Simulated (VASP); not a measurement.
# Bi2Te2Se in VASP: single point with HSE06

Aim: the single point of Bi2Te2Se with HSE06.

All numbers are computed with VASP 6.6.1; they aren't measurements. Logs are shortened: lines on timing, memory, paths and dates and some standing lists are left out, and cuts for length are marked.

### Step 1. The cell of the first run

The cell holds a slab with vacuum, 5 atoms: a = 4.271 Å, b = 4.271 Å, c = 37.700 Å, α = 90.00°, β = 90.00°, γ = 120.00°.

### Step 2. Single point, HSE06

Contents of POSCAR:

```
Bi2Te2Se
1.0
    4.2708681807      0.0000000000      0.0000000000
   -2.1354340904      3.6986803407      0.0000000000
    0.0000000000      0.0000000000     37.7000000000
Te Bi Se
2 2 1
Direct
    0.2195947973      0.4391895927      0.4036221036
    0.5529281307      0.1058562593      0.5963778964
    0.5529281307      0.1058562593      0.4509186081
    0.2195947973      0.4391895927      0.5490813919
    0.8862614640      0.7725229260      0.5000000000
```

Contents of INCAR.step1:

```
SYSTEM = Bi2Te2Se
PREC     = Accurate       ! precision mode
ENCUT    = 520            ! plane-wave cutoff, eV
EDIFF    = 1E-5           ! SCF threshold, eV
ISMEAR   = 0              ! smearing method
SIGMA    = 0.01           ! smearing width, eV
LREAL    = .False.        ! projectors in reciprocal space
LASPH    = .True.         ! aspherical terms in the spheres
NELM     = 60             ! most SCF steps
ALGO     = Normal         ! electronic algorithm
ISIF     = 2              ! what is computed and relaxed
LWAVE    = .True.         ! write WAVECAR
LCHARG   = .False.        ! write CHGCAR
LDIPOL   = .True.       
IDIPOL   = 3            
DIPOL    = 0.5 0.5 0.500
NBANDS   = 32             ! bands
GGA      = PE             ! functional
LUSENCCL = .False.
```

Contents of INCAR.step2:

```
SYSTEM = Bi2Te2Se
PREC     = Accurate       ! precision mode
ENCUT    = 520            ! plane-wave cutoff, eV
EDIFF    = 1E-7           ! SCF threshold, eV
ISMEAR   = 0              ! smearing method
SIGMA    = 0.01           ! smearing width, eV
LREAL    = .False.        ! projectors in reciprocal space
LASPH    = .True.         ! aspherical terms in the spheres
NELM     = 60             ! most SCF steps
ALGO     = Normal         ! electronic algorithm
ISIF     = 2              ! what is computed and relaxed
LWAVE    = .False.        ! write WAVECAR
LCHARG   = .False.        ! write CHGCAR
LDIPOL   = .True.       
IDIPOL   = 3            
DIPOL    = 0.5 0.5 0.500
GGA      = PE             ! functional
LHFCALC  = .True.         ! exact exchange
HFSCREEN = 0.2079         ! screening, 1/A
PRECFOCK = Fast         
NBANDS   = 32             ! bands
ISTART   = 1            
LUSENCCL = .False.
```

Contents of KPOINTS:

```
Automatic mesh
0
Gamma
  3 3 1
  0 0 0
```

Potentials or basis: VASP PAW PBE potentials, release 64 (Te, Bi_d, Se).

Started as:

```
$ cat potpaw_PBE.64/Te/POTCAR potpaw_PBE.64/Bi_d/POTCAR potpaw_PBE.64/Se/POTCAR > POTCAR
$ cp INCAR.step1 INCAR
$ mpirun -np 1 vasp_std > vasp.out
$ cp INCAR.step2 INCAR
$ mpirun -np 1 vasp_std > vasp.out
```

OUTCAR:

```text
SYSTEM = Bi2Te2Se
   PREC = Accurate
   ENCUT = 520
   EDIFF = 1E-7
   ISMEAR = 0
   LREAL = .False.
   LASPH = .True.
   NELM = 60
   ISIF = 2
   GGA = PE
   LHFCALC = .True.
   HFSCREEN = 0.2079
   PRECFOCK = Fast
   ISTART = 1

 ion  position               nearest neighbor table
   1  0.220  0.439  0.404-   3 3.04   3 3.04   3 3.04
   2  0.553  0.106  0.596-   4 3.04   4 3.04   4 3.04
   3  0.553  0.106  0.451-   1 3.04   1 3.04   1 3.04   5 3.08   5 3.08   5 3.08
   4  0.220  0.439  0.549-   2 3.04   2 3.04   2 3.04   5 3.08   5 3.08   5 3.08
   5  0.886  0.773  0.500-   3 3.08   4 3.08   3 3.08   4 3.08   3 3.08   4 3.08

  LATTYP: Found a hexagonal cell.
 ALAT       =     4.2708681807
 C/A-ratio  =     8.8272450483

  Lattice vectors:

 A1 = (   4.2708681807,   0.0000000000,   0.0000000000)
 A2 = (  -2.1354340904,   3.6986803407,   0.0000000000)
 A3 = (   0.0000000000,   0.0000000000,  37.7000000000)

Analysis of symmetry for initial positions (statically):
=====================================================================
 Subroutine PRICEL returns:
 Original cell was already a primitive cell.

 Routine SETGRP: Setting up the symmetry group for a
 hexagonal supercell.

 Subroutine GETGRP returns: Found 12 space group operations
 (whereof  2 operations were pure point group operations)
 out of a pool of 24 trial point group operations.

The static configuration has the point symmetry C_1h.
 The point group associated with its full space group is D_3d.

Analysis of symmetry for dynamics (positions and initial velocities):
=====================================================================
 Subroutine PRICEL returns:
 Original cell was already a primitive cell.

 Routine SETGRP: Setting up the symmetry group for a
 hexagonal supercell.

 Subroutine GETGRP returns: Found 12 space group operations
 (whereof  2 operations were pure point group operations)
 out of a pool of 24 trial point group operations.

The dynamic configuration has the point symmetry C_1h.
 The point group associated with its full space group is D_3d.

 Subroutine INISYM returns: Found 12 space group operations
 (whereof  2 operations are pure point group operations),
 and found     1 'primitive' translations

----------------------------------------------------------------------------------------

                                     Primitive cell

  volume of cell :     595.5309

  direct lattice vectors                    reciprocal lattice vectors
     4.270868181  0.000000000  0.000000000     0.234144431  0.135183350 -0.000000000
    -2.135434090  3.698680341  0.000000000     0.000000000  0.270366701  0.000000000
     0.000000000  0.000000000 37.700000000     0.000000000 -0.000000000  0.026525199

  length of vectors
     4.270868181  4.270868181 37.700000000     0.270366701  0.270366701  0.026525199

  position of ions in fractional coordinates (direct lattice)
     0.219594797  0.439189593  0.403622104
     0.552928131  0.105856259  0.596377896
     0.552928131  0.105856259  0.450918608
     0.219594797  0.439189593  0.549081392
     0.886261464  0.772522926  0.500000000

  ion indices of the primitive-cell ions
   primitive index   ion index
                 1           1
                 2           2
                 3           3
                 4           4
                 5           5

----------------------------------------------------------------------------------------

 KPOINTS: Automatic mesh

Automatic generation of k-mesh.
 Grid dimensions read from file:
 generate k-points for:    3    3    1

 Generating k-lattice:

  Cartesian coordinates                     Fractional coordinates (reciprocal lattice)
     0.078048144  0.045061117 -0.000000000     0.333333333  0.000000000  0.000000000
     0.000000000  0.090122234  0.000000000     0.000000000  0.333333333  0.000000000
     0.000000000 -0.000000000  0.026525199     0.000000000  0.000000000  1.000000000

  Length of vectors
     0.090122234  0.090122234  0.026525199

  Shift w.r.t. Gamma in fractional coordinates (k-lattice)
     0.000000000  0.000000000  0.000000000

 Subroutine IBZKPT returns following result:
 ===========================================

 Found      3 irreducible k-points:

 Following reciprocal coordinates:
            Coordinates               Weight
  0.000000  0.000000  0.000000      1.000000
  0.333333  0.000000  0.000000      6.000000
  0.333333  0.333333  0.000000      2.000000
   k-points           NKPTS =      3   k-points in BZ     NKDIM =      9   number of bands    NBANDS=     32
   number of dos      NEDOS =    301   number of ions     NIONS =      5
   total plane-waves  NPLWV = 286720
   dimension x,y,z NGX =    32 NGY =   32 NGZ =  280
   dimension x,y,z NGXF=    64 NGYF=   64 NGZF=  560
   ions per type =               2   2   1
   NGX,Y,Z   is equivalent  to a cutoff of  12.46, 12.46, 12.35 a.u.
   NGXF,Y,Z  is equivalent  to a cutoff of  24.91, 24.91, 24.69 a.u.
 SYSTEM =  Bi2Te2Se
   PREC   = accura    normal or accurate (medium, high low for compatibility)
   ISTART =      1    job   : 0-new  1-cont  2-samecut
   ICHARG =      0    charge: 1-file 2-atom 10-const
   ISPIN  =      1    spin polarized calculation?
   LNONCOLLINEAR =      F non collinear calculations
   LSORBIT =      F    spin-orbit coupling
   LASPH  =      T    aspherical Exc in radial PAW
   ENCUT  =  520.0 eV  38.22 Ry    6.18 a.u.   7.94  7.94 70.10*2*pi/ulx,y,z
   NELM   =     60;   NELMIN=  2; NELMDL=  0     # of ELM steps
   EDIFF  = 0.1E-06   stopping-criterion for ELM
   LREAL  =      F    real-space projection
   EDIFFG = 0.1E-05   stopping-criterion for IOM
   NSW    =      0    number of steps for IOM
   IBRION =     -1    ionic relax: 0-MD 1-quasi-New 2-CG
   NFREE  =      0    steps in history (QN), initial steepest desc. (CG)
   ISIF   =      2    stress and relaxation
   ISYM   =      3    0-nonsym 1-usesym 2-fastsym
   POTIM  = 0.5000    time-step for ionic-motion
   TEBEG  =    0.0;   TEEND  =   0.0 temperature during run
   PSTRESS=    0.0 pullay stress
   NELECT =      48.0000    total number of electrons
   NUPDOWN=      -1.0000    fix difference up-down
   EMIN   =  10.00;   EMAX   =-10.00  energy-range for DOS
   EFERMI =   0.00;   METHOD = LEGACY
   ISMEAR =     0;   SIGMA  =   0.01  broadening in eV -4-tet -1-fermi 0-gaus
   EFERMI_NEDOS =   21; number of points for ismear=-14 and -15
   IALGO  =     38    algorithm
   IMIX   =      1    mixing-type and parameters
     AMIX     =   0.40;   BMIX     =  1.00
     AMIX_MAG =   1.60;   BMIX_MAG =  1.00
  volume/ion in A,a.u.               =     119.11       803.77
  Fermi-wavevector in a.u.,A,eV,Ry     =   0.707165  1.336347  6.804024  0.500082
  Thomas-Fermi vector in A             =   1.793140
   LORBIT       =      0    0 simple, 1 ext, 2 COOP (PROOUT), +10 PAW based schemes
   GGA     = PE    functional components
   LHFCALC =     T    Hartree Fock is set to
   PRECFOCK=fast      Normal, Fast or Accurate (Low or Medium for compatibility)
   ENCUT4O =  -1.0   cutoff for four orbital integrals eV
   NKREDX  =     1    reduce k-point grid by
   NKREDY  =     1    reduce k-point grid by
   NKREDZ  =     1    reduce k-point grid by
   AEXX    =    0.2500 exact exchange contribution
   HFSCREEN=    0.2079 screening length (either q_TF or 0.3 A-1)
   HFSCREENC=   0.2079 screening length for correlation (either q_TF or 0.3 A-1)
   ENCUTFOCK=  -1.0 apply spherical cutoff to Coloumb kernel
   IVDW    =     0    specifies the selected vdW correction
   LEPSILON=     F    determine dielectric tensor
   LRPA    =     F    only Hartree local field effects (RPA)
 non-spin polarized calculation
 Gauss-broadening in eV      SIGMA  =   0.01
  energy-cutoff  :      520.00
  volume of cell :      595.53
 maximum number of plane-waves:     16062
 NGX is ok and might be reduce to    32
  NGX = 18; NGY = 18; NGZ =160

 number of electron      47.9999993 magnetization

 dipolmoment           0.000000      0.000000      0.000003 electrons x Angstroem

 Free energy of the ion-electron system (eV)
  ---------------------------------------------------
  ext. energy  EPLUGINS =         0.00000000
  ---------------------------------------------------
  free energy    TOTEN  =       -23.00031806 eV

  energy without entropy =      -23.00031806  energy(sigma->0) =      -23.00031806

 E-fermi :  -3.2047     XC(G=0):  -2.3645

 val. band max:       -3.2643990563   @ k =   0.0000   0.0000   0.0000
 cond. band min:      -1.4870519069   @ k =   0.0000   0.0000   0.0000
 fundamental gap:      1.7773471494
 Fermi energy:        -3.2046672361

 k-point     1 :       0.0000    0.0000    0.0000
  band No.  band energies     occupation
      1     -27.5203      2.00000
      2     -27.5203      2.00000
      3     -27.5177      2.00000
      4     -27.5177      2.00000
      5     -27.5151      2.00000
      6     -27.5132      2.00000
[... 24 lines left out ...]
     31       2.4972      0.00000
     32       2.5106      0.00000

 k-point     2 :       0.3333    0.0000    0.0000
  band No.  band energies     occupation
      1     -27.5359      2.00000
      2     -27.5294      2.00000
      3     -27.5196      2.00000
      4     -27.5140      2.00000
      5     -27.5121      2.00000
      6     -27.5069      2.00000
[... 24 lines left out ...]
     31       2.1752      0.00000
     32       3.5420      0.00000

 k-point     3 :       0.3333    0.3333    0.0000
  band No.  band energies     occupation
      1     -27.5318      2.00000
      2     -27.5291      2.00000
      3     -27.5291      2.00000
      4     -27.5190      2.00000
      5     -27.5034      2.00000
      6     -27.5034      2.00000
[... 24 lines left out ...]
     31       4.6980      0.00000
     32       4.6980      0.00000

------------------------ aborting loop because EDIFF is reached ----------------------------------------

 vacuum level on the upper side and lower side of the slab       (xc-potential included)         0.003         0.003

  FORCE on cell =-STRESS in cart. coord.  units (eV):
  Direction    XX          YY          ZZ          XY          YZ          ZX
  --------------------------------------------------------------------------------------
  -------------------------------------------------------------------------------------
  Total        0.4437937      0.4437937     -1.3098790     -0.0000000      0.0000000     -0.0000000
  in kB        1.1939534      1.1939534     -3.5240125     -0.0000000      0.0000000     -0.0000000
  external PRESSURE =      -0.3787019 kB  Pullay stress =       0.0000000 kB

 VOLUME and BASIS-vectors are now :
 -----------------------------------------------------------------------------
  energy-cutoff  :      520.00
  volume of cell :      595.53
      direct lattice vectors                 reciprocal lattice vectors
     4.270868181  0.000000000  0.000000000     0.234144431  0.135183350 -0.000000000
    -2.135434090  3.698680341  0.000000000     0.000000000  0.270366701  0.000000000
     0.000000000  0.000000000 37.700000000     0.000000000 -0.000000000  0.026525199

 POSITION                                       TOTAL-FORCE (eV/Angst)
 -----------------------------------------------------------------------------------
      0.00000      1.62442     15.21655         0.000000      0.000000      0.435941
      2.13543      0.39153     22.48345        -0.000000      0.000000     -0.435941
      2.13543      0.39153     16.99963        -0.000000      0.000000     -0.512490
      0.00000      1.62442     20.70037         0.000000     -0.000000      0.512490
      2.13543      2.85732     18.85000         0.000000      0.000000      0.000000
 -----------------------------------------------------------------------------------
    total drift:                               -0.000007     -0.000016      0.000017

  FREE ENERGIE OF THE ION-ELECTRON SYSTEM (eV)
  ---------------------------------------------------
  free  energy   TOTEN  =       -23.0003180571 eV

  energy  without entropy=      -23.0003180571  energy(sigma->0) =      -23.00031806

 vacuum level on the upper side and lower side of the slab         2.861         2.861
```

It took 6 min on 1 × NVIDIA H100 80GB with 1 thread of AMD EPYC 7R13 (Zen 3), shared host; peak memory 1.5 GiB.

Results:

```
Free energy            : -23.0003 eV
Largest force          : 0.512 eV/Å
Band gap on the k mesh : 1.78 eV
```

Forces on the atoms (eV/Å):
```
Te   0.000  0.000  0.436
Te   0.000  0.000 -0.436
Bi   0.000  0.000 -0.512
Bi   0.000  0.000  0.512
Se   0.000  0.000  0.000
```

Caveat: the k points lie up to 0.57 Å⁻¹ apart; the PAW data sets were made with another functional, which shifts forces and pressure a little; spin-orbit coupling is left out, which moves the levels of the heavy elements.
